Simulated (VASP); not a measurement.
# LaH3O3 (P6_3) in VASP: single point with PBEsol

Aim: the single point of LaH3O3 with PBEsol.

All numbers are computed with VASP 6.6.1; they aren't measurements. Logs are shortened: lines on timing, memory, paths and dates and some standing lists are left out, and cuts for length are marked.

**1. The cell of the first run**

The structure is hexagonal, space group P6_3 (No. 173). The conventional cell has a = 6.514 Å, b = 6.514 Å, c = 3.835 Å, α = 90.00°, β = 90.00°, γ = 120.00°. Within 3.3 Å of La (site symmetry 3) lie 9 O at 2.54 to 2.62 Å and 9 H at 2.84 to 3.24 Å. H (site symmetry 1) has 1 O at 0.97 Å within 1.3 Å. O (site symmetry 1) has 1 H at 0.97 Å within 1.3 Å.

**2. Single point, PBEsol**

File INCAR:

```
SYSTEM = LaH3O3
PREC = Accurate
ENCUT = 520
EDIFF = 1E-7
ISMEAR = 0
SIGMA = 0.1
LREAL = .False.
LASPH = .True.
NELM = 80
ALGO = Normal
ISIF = 2
LWAVE = .False.
LCHARG = .False.
GGA = PS
NBANDS = 45
```

File KPOINTS:

```
regular mesh
0
Gamma
  3 3 6
  0 0 0
```

File POSCAR:

```
LaH3O3
1.0
    6.5144924707      0.0000000000      0.0000000000
   -3.2572462353      5.6417159724      0.0000000000
    0.0000000000      0.0000000000      3.8345782700
La H O
2 6 6
Direct
    0.3333333300      0.6666666700      0.3166387200
    0.6666666700      0.3333333300      0.8166387200
    0.8678281700      0.7248733200      0.3494781900
    0.8570451500      0.1321718300      0.3494781900
    0.2751266800      0.1429548500      0.3494781900
    0.1321718300      0.2751266800      0.8494781900
    0.1429548500      0.8678281700      0.8494781900
    0.7248733200      0.8570451500      0.8494781900
    0.9194733100      0.6115370000      0.3061727000
    0.6920636900      0.0805266900      0.3061727000
    0.3884630000      0.3079363100      0.3061727000
    0.0805266900      0.3884630000      0.8061727000
    0.3079363100      0.9194733100      0.8061727000
    0.6115370000      0.6920636900      0.8061727000
```

Potentials or basis: VASP PAW PBE potentials, release 64 (La, H, O).

Run with:

```bash
cat potpaw_PBE.64/La/POTCAR potpaw_PBE.64/H/POTCAR potpaw_PBE.64/O/POTCAR > POTCAR
mpirun -np 1 vasp_std > vasp.out
```

OUTCAR:

```text
SYSTEM = LaH3O3
   PREC = Accurate
   ENCUT = 520
   EDIFF = 1E-7
   ISMEAR = 0
   LREAL = .False.
   LASPH = .True.
   NELM = 80
   ISIF = 2
   GGA = PS

 ion  position               nearest neighbor table
   1  0.333  0.667  0.317-   9 2.54  10 2.54  11 2.54  13 2.56  12 2.56  14 2.56  13 2.62  12 2.62
                            14 2.62
   2  0.667  0.333  0.817-  12 2.54  13 2.54  14 2.54  10 2.56   9 2.56  11 2.56  10 2.62   9 2.62
                            11 2.62
   3  0.868  0.725  0.349-   9 0.97
   4  0.857  0.132  0.349-  10 0.97
   5  0.275  0.143  0.349-  11 0.97
   6  0.132  0.275  0.849-  12 0.97
   7  0.143  0.868  0.849-  13 0.97
   8  0.725  0.857  0.849-  14 0.97
   9  0.919  0.612  0.306-   3 0.97   1 2.54   2 2.56   2 2.62
  10  0.692  0.081  0.306-   4 0.97   1 2.54   2 2.56   2 2.62
  11  0.388  0.308  0.306-   5 0.97   1 2.54   2 2.56   2 2.62
  12  0.081  0.388  0.806-   6 0.97   2 2.54   1 2.56   1 2.62
  13  0.308  0.919  0.806-   7 0.97   2 2.54   1 2.56   1 2.62
  14  0.612  0.692  0.806-   8 0.97   2 2.54   1 2.56   1 2.62

  LATTYP: Found a hexagonal cell.
 ALAT       =     6.5144924707
 C/A-ratio  =     0.5886227188

  Lattice vectors:

 A1 = (   6.5144924707,   0.0000000000,   0.0000000000)
 A2 = (  -3.2572462353,   5.6417159724,   0.0000000000)
 A3 = (   0.0000000000,   0.0000000000,   3.8345782700)

Analysis of symmetry for initial positions (statically):
=====================================================================
 Subroutine PRICEL returns:
 Original cell was already a primitive cell.

 Routine SETGRP: Setting up the symmetry group for a
 hexagonal supercell.

 Subroutine GETGRP returns: Found  6 space group operations
 (whereof  3 operations were pure point group operations)
 out of a pool of 24 trial point group operations.

The static configuration has the point symmetry C_3 .
 The point group associated with its full space group is C_6 .

Analysis of symmetry for dynamics (positions and initial velocities):
=====================================================================
 Subroutine PRICEL returns:
 Original cell was already a primitive cell.

 Routine SETGRP: Setting up the symmetry group for a
 hexagonal supercell.

 Subroutine GETGRP returns: Found  6 space group operations
 (whereof  3 operations were pure point group operations)
 out of a pool of 24 trial point group operations.

The dynamic configuration has the point symmetry C_3 .
 The point group associated with its full space group is C_6 .

 Subroutine INISYM returns: Found  6 space group operations
 (whereof  3 operations are pure point group operations),
 and found     1 'primitive' translations

----------------------------------------------------------------------------------------

                                     Primitive cell

  volume of cell :     140.9319

  direct lattice vectors                    reciprocal lattice vectors
     6.514492471  0.000000000  0.000000000     0.153503900  0.088625518  0.000000000
    -3.257246235  5.641715972  0.000000000     0.000000000  0.177251036  0.000000000
     0.000000000  0.000000000  3.834578270     0.000000000  0.000000000  0.260784871

  length of vectors
     6.514492471  6.514492471  3.834578270     0.177251036  0.177251036  0.260784871

  position of ions in fractional coordinates (direct lattice)
     0.333333330  0.666666670  0.316638720
     0.666666670  0.333333330  0.816638720
     0.867828170  0.724873320  0.349478190
     0.857045150  0.132171830  0.349478190
     0.275126680  0.142954850  0.349478190
     0.132171830  0.275126680  0.849478190
     0.142954850  0.867828170  0.849478190
     0.724873320  0.857045150  0.849478190
     0.919473310  0.611537000  0.306172700
     0.692063690  0.080526690  0.306172700
     0.388463000  0.307936310  0.306172700
     0.080526690  0.388463000  0.806172700
     0.307936310  0.919473310  0.806172700
     0.611537000  0.692063690  0.806172700

  ion indices of the primitive-cell ions
   primitive index   ion index
                 1           1
                 2           2
                 3           3
                 4           4
                 5           5
                 6           6
                 7           7
                 8           8
                 9           9
                10          10
                11          11
                12          12
                13          13
                14          14

----------------------------------------------------------------------------------------

 KPOINTS: regular mesh

Automatic generation of k-mesh.
 Grid dimensions read from file:
 generate k-points for:    3    3    6

 Generating k-lattice:

  Cartesian coordinates                     Fractional coordinates (reciprocal lattice)
     0.051167967  0.029541839  0.000000000     0.333333333 -0.000000000  0.000000000
     0.000000000  0.059083679  0.000000000     0.000000000  0.333333333  0.000000000
     0.000000000  0.000000000  0.043464145     0.000000000  0.000000000  0.166666667

  Length of vectors
     0.059083679  0.059083679  0.043464145

  Shift w.r.t. Gamma in fractional coordinates (k-lattice)
     0.000000000  0.000000000  0.000000000

 Subroutine IBZKPT returns following result:
 ===========================================

 Found     12 irreducible k-points:

 Following reciprocal coordinates:
            Coordinates               Weight
  0.000000  0.000000  0.000000      1.000000
  0.333333  0.000000  0.000000      6.000000
  0.333333  0.333333  0.000000      2.000000
  0.000000  0.000000  0.166667      2.000000
  0.333333  0.000000  0.166667     12.000000
  0.333333  0.333333  0.166667      4.000000
  0.000000  0.000000  0.333333      2.000000
  0.333333  0.000000  0.333333     12.000000
  0.333333  0.333333  0.333333      4.000000
  0.000000  0.000000  0.500000      1.000000
  0.333333  0.000000  0.500000      6.000000
  0.333333  0.333333  0.500000      2.000000
   k-points           NKPTS =     12   k-points in BZ     NKDIM =     12   number of bands    NBANDS=     45
   number of dos      NEDOS =    301   number of ions     NIONS =     14
   total plane-waves  NPLWV =  69120
   dimension x,y,z NGX =    48 NGY =   48 NGZ =   30
   dimension x,y,z NGXF=    96 NGYF=   96 NGZF=   60
   ions per type =               2   6   6
   NGX,Y,Z   is equivalent  to a cutoff of  12.25, 12.25, 13.01 a.u.
   NGXF,Y,Z  is equivalent  to a cutoff of  24.50, 24.50, 26.01 a.u.
 SYSTEM =  LaH3O3
   PREC   = accura    normal or accurate (medium, high low for compatibility)
   ISTART =      0    job   : 0-new  1-cont  2-samecut
   ICHARG =      2    charge: 1-file 2-atom 10-const
   ISPIN  =      1    spin polarized calculation?
   LNONCOLLINEAR =      F non collinear calculations
   LSORBIT =      F    spin-orbit coupling
   LASPH  =      T    aspherical Exc in radial PAW
   ENCUT  =  520.0 eV  38.22 Ry    6.18 a.u.  12.11 12.11  7.13*2*pi/ulx,y,z
   NELM   =     80;   NELMIN=  2; NELMDL= -5     # of ELM steps
   EDIFF  = 0.1E-06   stopping-criterion for ELM
   LREAL  =      F    real-space projection
   EDIFFG = 0.1E-05   stopping-criterion for IOM
   NSW    =      0    number of steps for IOM
   IBRION =     -1    ionic relax: 0-MD 1-quasi-New 2-CG
   NFREE  =      0    steps in history (QN), initial steepest desc. (CG)
   ISIF   =      2    stress and relaxation
   ISYM   =      2    0-nonsym 1-usesym 2-fastsym
   POTIM  = 0.5000    time-step for ionic-motion
   TEBEG  =    0.0;   TEEND  =   0.0 temperature during run
   PSTRESS=    0.0 pullay stress
   NELECT =      64.0000    total number of electrons
   NUPDOWN=      -1.0000    fix difference up-down
   EMIN   =  10.00;   EMAX   =-10.00  energy-range for DOS
   EFERMI =   0.00;   METHOD = LEGACY
   ISMEAR =     0;   SIGMA  =   0.10  broadening in eV -4-tet -1-fermi 0-gaus
   EFERMI_NEDOS =   21; number of points for ismear=-14 and -15
   IALGO  =     38    algorithm
   IMIX   =      4    mixing-type and parameters
     AMIX     =   0.40;   BMIX     =  1.00
     AMIX_MAG =   1.60;   BMIX_MAG =  1.00
  volume/ion in A,a.u.               =      10.07        67.93
  Fermi-wavevector in a.u.,A,eV,Ry     =   1.258341  2.377920 21.543766  1.583422
  Thomas-Fermi vector in A             =   2.391955
   LORBIT       =      0    0 simple, 1 ext, 2 COOP (PROOUT), +10 PAW based schemes
   GGA     = PS    functional components
   LHFCALC =     F    Hartree Fock is set to
   AEXX    =    0.0000 exact exchange contribution
   IVDW    =     0    specifies the selected vdW correction
   LEPSILON=     F    determine dielectric tensor
   LRPA    =     F    only Hartree local field effects (RPA)
 non-spin polarized calculation
 Gauss-broadening in eV      SIGMA  =   0.10
  energy-cutoff  :      520.00
  volume of cell :      140.93
 maximum number of plane-waves:      3822
   NGX = 25   NGY = 25   NGZ = 15

 number of electron      63.9999979 magnetization

 Free energy of the ion-electron system (eV)
  ---------------------------------------------------
  ext. energy  EPLUGINS =         0.00000000
  ---------------------------------------------------
  free energy    TOTEN  =       -89.43729646 eV

  energy without entropy =      -89.43729646  energy(sigma->0) =      -89.43729646

 E-fermi :   3.4206     XC(G=0): -10.0286

 val. band max:        2.9761670786   @ k =   0.0000   0.0000   0.0000
 cond. band min:       6.6558676162   @ k =   0.0000   0.0000   0.0000
 fundamental gap:      3.6797005376
 Fermi energy:         3.4205547149

 k-point     1 :       0.0000    0.0000    0.0000
  band No.  band energies     occupation
      1     -26.7102      2.00000
      2     -26.6125      2.00000
      3     -15.0185      2.00000
      4     -14.8733      2.00000
      5     -14.8733      2.00000
      6     -14.8153      2.00000
[... 36 lines left out ...]
     43       8.3968      0.00000
     44       8.4659      0.00000

 k-point     2 :       0.3333    0.0000    0.0000
  band No.  band energies     occupation
      1     -26.6896      2.00000
      2     -26.6331      2.00000
      3     -15.2515      2.00000
      4     -15.1323      2.00000
      5     -14.9459      2.00000
      6     -14.4988      2.00000
[... 36 lines left out ...]
     43       8.4669      0.00000
     44       8.4709      0.00000

 k-point     3 :       0.3333    0.3333    0.0000
  band No.  band energies     occupation
      1     -26.6613      2.00000
      2     -26.6613      2.00000
      3     -15.3696      2.00000
      4     -15.0476      2.00000
      5     -15.0476      2.00000
      6     -14.3820      2.00000
[... 36 lines left out ...]
     43       8.4437      0.00000
     44       8.4700      0.00000

 k-point     4 :       0.0000    0.0000    0.1667
  band No.  band energies     occupation
      1     -26.6849      2.00000
      2     -26.5998      2.00000
      3     -15.0725      2.00000
      4     -14.8315      2.00000
      5     -14.8142      2.00000
      6     -14.7797      2.00000
[... 318 lines left out ...]
     43       8.3891      0.00000
     44       8.3924      0.00000

 k-point    11 :       0.3333    0.0000    0.5000
  band No.  band energies     occupation
      1     -26.5840      2.00000
      2     -26.5840      2.00000
      3     -15.1675      2.00000
      4     -15.1675      2.00000
      5     -14.6819      2.00000
      6     -14.6819      2.00000
[... 36 lines left out ...]
     43       8.3955      0.00000
     44       8.4028      0.00000

 k-point    12 :       0.3333    0.3333    0.5000
  band No.  band energies     occupation
      1     -26.5839      2.00000
      2     -26.5839      2.00000
      3     -15.1846      2.00000
      4     -15.1846      2.00000
      5     -14.7143      2.00000
      6     -14.7143      2.00000
[... 36 lines left out ...]
     43       8.3585      0.00000
     44       8.3599      0.00000
 [bands above 44 left out]

------------------------ aborting loop because EDIFF is reached ----------------------------------------

  FORCE on cell =-STRESS in cart. coord.  units (eV):
  Direction    XX          YY          ZZ          XY          YZ          ZX
  --------------------------------------------------------------------------------------
  -------------------------------------------------------------------------------------
  Total       -0.2484855     -0.2484855     -2.1840159     -0.0000031      0.0000000      0.0000000
  in kB       -2.8248949     -2.8248949    -24.8288704     -0.0000356      0.0000000      0.0000000
  external PRESSURE =     -10.1595534 kB  Pullay stress =       0.0000000 kB

 VOLUME and BASIS-vectors are now :
 -----------------------------------------------------------------------------
  energy-cutoff  :      520.00
  volume of cell :      140.93
      direct lattice vectors                 reciprocal lattice vectors
     6.514492471  0.000000000  0.000000000     0.153503900  0.088625518  0.000000000
    -3.257246235  5.641715972  0.000000000     0.000000000  0.177251036  0.000000000
     0.000000000  0.000000000  3.834578270     0.000000000  0.000000000  0.260784871

 POSITION                                       TOTAL-FORCE (eV/Angst)
 -----------------------------------------------------------------------------------
     -0.00000      3.76114      1.21418        -0.000000      0.000000      0.019860
      3.25725      1.88057      3.13147        -0.000000      0.000000      0.019860
      3.29237      4.08953      1.34010        -0.453299      0.351076      0.106582
      5.15270      0.74568      1.34010         0.530690      0.217030      0.106582
      1.32667      0.80651      1.34010        -0.077392     -0.568106      0.106582
     -0.03512      1.55219      3.25739         0.453299     -0.351076      0.106582
     -1.89545      4.89604      3.25739        -0.530690     -0.217030      0.106582
      1.93057      4.83521      3.25739         0.077392      0.568106      0.106582
      3.99798      3.45012      1.17404         0.479399     -0.460522     -0.113202
      4.24615      0.45431      1.17404        -0.638523     -0.184911     -0.113202
      1.52761      1.73729      1.17404         0.159124      0.645433     -0.113202
     -0.74073      2.19160      3.09133        -0.479399      0.460522     -0.113202
     -0.98890      5.18741      3.09133         0.638523      0.184911     -0.113202
      1.72963      3.90443      3.09133        -0.159124     -0.645433     -0.113202
 -----------------------------------------------------------------------------------
    total drift:                                0.000018     -0.000019     -0.001583

  FREE ENERGIE OF THE ION-ELECTRON SYSTEM (eV)
  ---------------------------------------------------
  free  energy   TOTEN  =       -89.4372964591 eV

  energy  without entropy=      -89.4372964591  energy(sigma->0) =      -89.43729646
```

Run time: 2 min. Hardware: 1 thread of Intel Xeon 6975P-C (Granite Rapids), shared host; peak memory 0.28 GiB.

What came out:

```
Free energy            : -89.4373 eV
Pressure               : -1.0 GPa
Largest force          : 0.674 eV/Å
Band gap on the k mesh : 3.68 eV, direct
```

Forces on the atoms (eV/Å):
```
La   0.000  0.000  0.020
La   0.000  0.000  0.020
H   -0.453  0.351  0.107
H    0.531  0.217  0.107
H   -0.077 -0.568  0.107
H    0.453 -0.351  0.107
H   -0.531 -0.217  0.107
H    0.077  0.568  0.107
O    0.479 -0.461 -0.113
O   -0.639 -0.185 -0.113
O    0.159  0.645 -0.113
O   -0.479  0.461 -0.113
O    0.639  0.185 -0.113
O   -0.159 -0.645 -0.113
```

Levels at points of the mesh, in eV from the valence-band top:
```csv
k point,band 29,band 30,band 31,band 32,band 33,band 34,band 35,band 36
"(0.00, 0.00, 0.00)",-1.20,-0.65,-0.65,0.00,3.68,4.92,5.25,5.25
"(0.00, 0.00, 0.50)",-0.93,-0.93,-0.79,-0.79,5.07,5.07,5.27,5.27
```

Caveat: the PAW data sets were made with another functional, which shifts forces and pressure a little; spin-orbit coupling is left out, which moves the levels of the heavy elements.
